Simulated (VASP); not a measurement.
# CaAs2Pd2 (I4/mmm) in VASP: notebook

Runs on CaAs2Pd2. Level: PBEsol. Tasks: single point.

Program: VASP 6.6.1. These are calculated values, not measurements. Logs are shortened: lines on timing, memory, paths and dates and some standing lists are left out, and cuts for length are marked.

## Step 1: The cell of the first run

Symmetry: I4/mmm, No. 139, tetragonal system. The conventional cell has a = 4.161 Å, b = 4.161 Å, c = 9.874 Å, α = 90.00°, β = 90.00°, γ = 90.00°. Ca (site symmetry 4/mmm) has 10 As at 3.17 to 3.75 Å and 8 Pd at 3.23 Å and 4 Ca at 4.16 Å within 4.2 Å. As (site symmetry 4mm) has 1 As at 2.37 Å and 4 Pd at 2.44 Å and 4 Ca at 3.17 Å within 3.2 Å. Pd (site symmetry -4m2) has 4 As at 2.44 Å and 4 Pd at 2.94 Å and 4 Ca at 3.23 Å within 3.3 Å.

## Step 2: Single point, PBEsol

Contents of INCAR:

```
ALGO     = Normal         # electronic algorithm
EDIFF    = 1E-6           # SCF threshold, eV
ENCUT    = 520            # plane-wave cutoff, eV
GGA      = PS             # functional
ISIF     = 2              # what is computed and relaxed
ISMEAR   = -1             # smearing method
LASPH    = True           # aspherical terms in the spheres
LCHARG   = False          # write CHGCAR
LREAL    = False          # projectors in reciprocal space
LWAVE    = False          # write WAVECAR
NBANDS   = 28             # bands
NELM     = 60             # most SCF steps
PREC     = Accurate       # precision mode
SIGMA    = 0.1            # smearing width, eV
```

Contents of KPOINTS:

```
k-points
0
Gamma
  9 9 9
```

Contents of POSCAR:

```
CaAs2Pd2
1.0
   -2.0805284309      2.0805284309      4.9368972230
    2.0805284309     -2.0805284309      4.9368972230
    2.0805284309      2.0805284309     -4.9368972230
Ca As Pd
1 2 2
Direct
    0.0000000000      0.0000000000      0.0000000000
    0.3797473200      0.3797473200      0.0000000000
    0.6202526800      0.6202526800      0.0000000000
    0.7500000000      0.2500000000      0.5000000000
    0.2500000000      0.7500000000      0.5000000000
```

Potentials or basis: VASP PAW PBE potentials, release 64 (Ca_sv, As, Pd).

Command:

```sh
$ cat potpaw_PBE.64/Ca_sv/POTCAR potpaw_PBE.64/As/POTCAR potpaw_PBE.64/Pd/POTCAR > POTCAR
$ mpirun -np 1 vasp_std > vasp.out
```

OUTCAR:

```text
EDIFF = 1E-6
   ENCUT = 520
   GGA = PS
   ISIF = 2
   ISMEAR = -1
   LASPH = True
   LREAL = False
   NELM = 60
   PREC = Accurate

 ion  position               nearest neighbor table
   1  0.000  0.000  0.000-   4 3.23   5 3.23   4 3.23   5 3.23   4 3.23   5 3.23   4 3.23   5 3.23

   2  0.380  0.380  0.000-   3 2.37   4 2.44   5 2.44   5 2.44   4 2.44
   3  0.620  0.620  0.000-   2 2.37   4 2.44   5 2.44   4 2.44   5 2.44
   4  0.750  0.250  0.500-   2 2.44   3 2.44   2 2.44   3 2.44   5 2.94   5 2.94   5 2.94   5 2.94
                             1 3.23   1 3.23   1 3.23   1 3.23
   5  0.250  0.750  0.500-   2 2.44   3 2.44   2 2.44   3 2.44   4 2.94   4 2.94   4 2.94   4 2.94
                             1 3.23   1 3.23   1 3.23   1 3.23

  LATTYP: Found a body centered tetragonal cell.
 ALAT       =     4.1610568618
 C/A-ratio  =     2.3729054358

  Lattice vectors:

 A1 = (  -2.0805284309,   2.0805284309,   4.9368972230)
 A2 = (   2.0805284309,  -2.0805284309,   4.9368972230)
 A3 = (   2.0805284309,   2.0805284309,  -4.9368972230)

Analysis of symmetry for initial positions (statically):
=====================================================================
 Subroutine PRICEL returns:
 Original cell was already a primitive cell.

 Routine SETGRP: Setting up the symmetry group for a
 body centered tetragonal supercell.

 Subroutine GETGRP returns: Found 16 space group operations
 (whereof 16 operations were pure point group operations)
 out of a pool of 16 trial point group operations.

The static configuration has the point symmetry D_4h.

Analysis of symmetry for dynamics (positions and initial velocities):
=====================================================================
 Subroutine PRICEL returns:
 Original cell was already a primitive cell.

 Routine SETGRP: Setting up the symmetry group for a
 body centered tetragonal supercell.

 Subroutine GETGRP returns: Found 16 space group operations
 (whereof 16 operations were pure point group operations)
 out of a pool of 16 trial point group operations.

The dynamic configuration has the point symmetry D_4h.

 Subroutine INISYM returns: Found 16 space group operations
 (whereof 16 operations are pure point group operations),
 and found     1 'primitive' translations

----------------------------------------------------------------------------------------

                                     Primitive cell

  volume of cell :      85.4794

  direct lattice vectors                    reciprocal lattice vectors
    -2.080528431  2.080528431  4.936897223     0.000000000  0.240323560  0.101278187
     2.080528431 -2.080528431  4.936897223     0.240323560  0.000000000  0.101278187
     2.080528431  2.080528431 -4.936897223     0.240323560  0.240323560  0.000000000

  length of vectors
     5.747186381  5.747186381  5.747186381     0.260792417  0.260792417  0.339868838

  position of ions in fractional coordinates (direct lattice)
     0.000000000  0.000000000  0.000000000
     0.379747320  0.379747320  0.000000000
     0.620252680  0.620252680  0.000000000
     0.750000000  0.250000000  0.500000000
     0.250000000  0.750000000  0.500000000

  ion indices of the primitive-cell ions
   primitive index   ion index
                 1           1
                 2           2
                 3           3
                 4           4
                 5           5

----------------------------------------------------------------------------------------

 KPOINTS: k-points

Automatic generation of k-mesh.
 Grid dimensions read from file:
 generate k-points for:    9    9    9

 Generating k-lattice:

  Cartesian coordinates                     Fractional coordinates (reciprocal lattice)
     0.000000000  0.026702618  0.011253132     0.111111111 -0.000000000  0.000000000
     0.026702618  0.000000000  0.011253132    -0.000000000  0.111111111  0.000000000
     0.026702618  0.026702618  0.000000000     0.000000000  0.000000000  0.111111111

  Length of vectors
     0.028976935  0.028976935  0.037763204

  Shift w.r.t. Gamma in fractional coordinates (k-lattice)
     0.000000000  0.000000000  0.000000000

 Subroutine IBZKPT returns following result:
 ===========================================

 Found     75 irreducible k-points:

 Following reciprocal coordinates:
            Coordinates               Weight
  0.000000  0.000000  0.000000      1.000000
  0.111111 -0.000000  0.000000      8.000000
  0.222222  0.000000 -0.000000      8.000000
  0.333333  0.000000  0.000000      8.000000
  0.444444  0.000000 -0.000000      8.000000
  0.111111  0.111111  0.000000      8.000000
[... 16 lines left out ...]
 -0.333333  0.333333  0.000000      4.000000
  0.444444  0.444444 -0.000000      8.000000
 [... further k-points ...]
   k-points           NKPTS =     75   k-points in BZ     NKDIM =     75   number of bands    NBANDS=     28
   number of dos      NEDOS =    301   number of ions     NIONS =      5
   total plane-waves  NPLWV = 110592
   dimension x,y,z NGX =    48 NGY =   48 NGZ =   48
   dimension x,y,z NGXF=    96 NGYF=   96 NGZF=   96
   ions per type =               1   2   2
   NGX,Y,Z   is equivalent  to a cutoff of  13.88, 13.88, 13.88 a.u.
   NGXF,Y,Z  is equivalent  to a cutoff of  27.77, 27.77, 27.77 a.u.
 SYSTEM =  unknown system
   PREC   = accura    normal or accurate (medium, high low for compatibility)
   ISTART =      0    job   : 0-new  1-cont  2-samecut
   ICHARG =      2    charge: 1-file 2-atom 10-const
   ISPIN  =      1    spin polarized calculation?
   LNONCOLLINEAR =      F non collinear calculations
   LSORBIT =      F    spin-orbit coupling
   LASPH  =      T    aspherical Exc in radial PAW
   ENCUT  =  520.0 eV  38.22 Ry    6.18 a.u.  10.69 10.69 10.69*2*pi/ulx,y,z
   NELM   =     60;   NELMIN=  2; NELMDL= -5     # of ELM steps
   EDIFF  = 0.1E-05   stopping-criterion for ELM
   LREAL  =      F    real-space projection
   EDIFFG = 0.1E-04   stopping-criterion for IOM
   NSW    =      0    number of steps for IOM
   IBRION =     -1    ionic relax: 0-MD 1-quasi-New 2-CG
   NFREE  =      0    steps in history (QN), initial steepest desc. (CG)
   ISIF   =      2    stress and relaxation
   ISYM   =      2    0-nonsym 1-usesym 2-fastsym
   POTIM  = 0.5000    time-step for ionic-motion
   TEBEG  =    0.0;   TEEND  =   0.0 temperature during run
   PSTRESS=    0.0 pullay stress
   NELECT =      40.0000    total number of electrons
   NUPDOWN=      -1.0000    fix difference up-down
   EMIN   =  10.00;   EMAX   =-10.00  energy-range for DOS
   EFERMI =   0.00;   METHOD = LEGACY
   ISMEAR =    -1;   SIGMA  =   0.10  broadening in eV -4-tet -1-fermi 0-gaus
   EFERMI_NEDOS =   21; number of points for ismear=-14 and -15
   IALGO  =     38    algorithm
   IMIX   =      4    mixing-type and parameters
     AMIX     =   0.40;   BMIX     =  1.00
     AMIX_MAG =   1.60;   BMIX_MAG =  1.00
  volume/ion in A,a.u.               =      17.10       115.37
  Fermi-wavevector in a.u.,A,eV,Ry     =   1.270987  2.401817 21.978952  1.615407
  Thomas-Fermi vector in A             =   2.403944
   LORBIT       =      0    0 simple, 1 ext, 2 COOP (PROOUT), +10 PAW based schemes
   GGA     = PS    functional components
   LHFCALC =     F    Hartree Fock is set to
   AEXX    =    0.0000 exact exchange contribution
   IVDW    =     0    specifies the selected vdW correction
   LEPSILON=     F    determine dielectric tensor
   LRPA    =     F    only Hartree local field effects (RPA)
 non-spin polarized calculation
  energy-cutoff  :      520.00
  volume of cell :       85.48
 maximum number of plane-waves:      2315
 NGX is ok and might be reduce to    48
   NGX = 21   NGY = 21   NGZ = 21

 number of electron      39.9999999 magnetization

 Free energy of the ion-electron system (eV)
  ---------------------------------------------------
  ext. energy  EPLUGINS =         0.00000000
  ---------------------------------------------------
  free energy    TOTEN  =       -27.89392185 eV

  energy without entropy =      -27.83638442  energy(sigma->0) =      -27.86515314

 E-fermi :   8.0784     XC(G=0): -11.6143

 val. band max:        8.0714693450   @ k =   0.3333   0.1111   0.1111
 cond. band min:       8.0818092310   @ k =  -0.1111   0.1111   0.1111
 fundamental gap:      0.0103398860
 Fermi energy:         8.0784185397

 k-point     1 :       0.0000    0.0000    0.0000
  band No.  band energies     occupation
      1     -32.5743      2.00000
      2     -13.7145      2.00000
      3     -13.7145      2.00000
      4     -13.7085      2.00000
      5      -5.8701      2.00000
      6      -2.8732      2.00000
[... 20 lines left out ...]
     27      12.7309      0.00000
     28      13.3615      0.00000

 k-point     2 :       0.1111   -0.0000    0.0000
  band No.  band energies     occupation
      1     -32.5739      2.00000
      2     -13.7232      2.00000
      3     -13.7134      2.00000
      4     -13.7082      2.00000
      5      -5.7948      2.00000
      6      -2.8968      2.00000
[... 20 lines left out ...]
     27      13.0516      0.00000
     28      13.2336      0.00000

 k-point     3 :       0.2222    0.0000   -0.0000
  band No.  band energies     occupation
      1     -32.5731      2.00000
      2     -13.7450      2.00000
      3     -13.7108      2.00000
      4     -13.7073      2.00000
      5      -5.5937      2.00000
      6      -2.9615      2.00000
[... 20 lines left out ...]
     27      12.8439      0.00000
     28      13.3209      0.00000

 k-point     4 :       0.3333    0.0000    0.0000
  band No.  band energies     occupation
      1     -32.5721      2.00000
      2     -13.7694      2.00000
      3     -13.7078      2.00000
      4     -13.7061      2.00000
      5      -5.3423      2.00000
      6      -3.0491      2.00000
[... 578 lines left out ...]
     27      12.9110      0.00000
     28      13.2684      0.00000

 k-point    23 :      -0.3333    0.3333    0.0000
  band No.  band energies     occupation
      1     -32.5702      2.00000
      2     -13.7593      2.00000
      3     -13.7500      2.00000
      4     -13.7002      2.00000
      5      -5.1793      2.00000
      6      -2.7517      2.00000
[... 20 lines left out ...]
     27      12.4424      0.00000
     28      13.2903      0.00000

 k-point    24 :       0.4444    0.4444   -0.0000
  band No.  band energies     occupation
      1     -32.5690      2.00000
      2     -13.7644      2.00000
      3     -13.7614      2.00000
      4     -13.6984      2.00000
      5      -5.0197      2.00000
      6      -2.7546      2.00000
[... 20 lines left out ...]
     27      12.8901      0.00000
     28      13.2590      0.00000

 [... further k-points ...]

------------------------ aborting loop because EDIFF is reached ----------------------------------------

  FORCE on cell =-STRESS in cart. coord.  units (eV):
  Direction    XX          YY          ZZ          XY          YZ          ZX
  --------------------------------------------------------------------------------------
  -------------------------------------------------------------------------------------
  Total        5.7220313      5.7220313      5.8661372      0.0000000     -0.0000000      0.0000000
  in kB      107.2505245    107.2505245    109.9515649      0.0000000     -0.0000000      0.0000000
  external PRESSURE =     108.1508713 kB  Pullay stress =       0.0000000 kB

 VOLUME and BASIS-vectors are now :
 -----------------------------------------------------------------------------
  energy-cutoff  :      520.00
  volume of cell :       85.48
      direct lattice vectors                 reciprocal lattice vectors
    -2.080528431  2.080528431  4.936897223     0.000000000  0.240323560  0.101278187
     2.080528431 -2.080528431  4.936897223     0.240323560  0.000000000  0.101278187
     2.080528431  2.080528431 -4.936897223     0.240323560  0.240323560  0.000000000

 POSITION                                       TOTAL-FORCE (eV/Angst)
 -----------------------------------------------------------------------------------
      0.00000      0.00000      0.00000        -0.000000     -0.000000     -0.000000
      0.00000      0.00000      3.74955         0.000000      0.000000      0.343506
      0.00000      0.00000      6.12425        -0.000000     -0.000000     -0.343506
     -0.00000      2.08053      2.46845        -0.000000     -0.000000     -0.000000
      2.08053     -0.00000      2.46845        -0.000000     -0.000000     -0.000000
 -----------------------------------------------------------------------------------
    total drift:                                0.000000     -0.000000      0.000000

  FREE ENERGIE OF THE ION-ELECTRON SYSTEM (eV)
  ---------------------------------------------------
  free  energy   TOTEN  =       -27.8939218510 eV

  energy  without entropy=      -27.8363844224  energy(sigma->0) =      -27.86515314
```

It took 16 min on 1 thread of Intel Xeon 8259CL, shared host; peak memory 0.44 GiB.

Results:

```yaml
Free_energy: -27.8939 eV
Pressure: 10.8 GPa
Largest_force: 0.344 eV/Å
Band_gap_on_the_k_mesh: zero (bands 20 and 21 overlap by 2.21 eV)
```

Forces on the atoms (eV/Å):
```
Ca   0.000  0.000  0.000
As   0.000  0.000  0.344
As   0.000  0.000 -0.344
Pd   0.000  0.000  0.000
Pd   0.000  0.000  0.000
```

Stress tensor (GPa, compression positive):
```
10.73  0.00  0.00
 0.00 10.73  0.00
 0.00  0.00 11.00
```

Caveat: the cell stands under pressure; the PAW data sets were made with another functional, which shifts forces and pressure a little.

(Continued in part 2 of 2.)

The gap in the log of VASP goes by the Fermi energy; the results here count the filled bands.